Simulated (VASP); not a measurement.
Shape and ions are relaxed at each volume.

Energy against volume of In (bct). Level of theory: rev-vdW-DF2, VASP's PBE PAW potentials (set 64) (plane waves; VASP).

```tsv
V (Å³/atom)	E (eV/atom)
25.133	0.23327
25.935	0.22277
26.737	0.21916
27.539	0.22122
28.341	0.22798
```

Task: Fit a third-order Birch-Murnaghan equation of state.

Result: 
| Property | Result |
|---|---|
| volume per atom | 26.82 Å³/atom |
| bulk modulus | 37.1 GPa |
| pressure derivative of the bulk modulus | 5.37 |

Measured: bulk modulus 44.7 GPa at 0 K (computed value off by -17.0 %), as given by K. Lejaeghere et al., Critical reviews in solid state and materials sciences/CRC critical reviews in solid state and materials sciences (2013), arXiv:1204.2733 [extrapolated to 0 K and zero-point effects removed (source: thermally corrected experimental values)].

The compound is In in the bct structure. It was relaxed first.
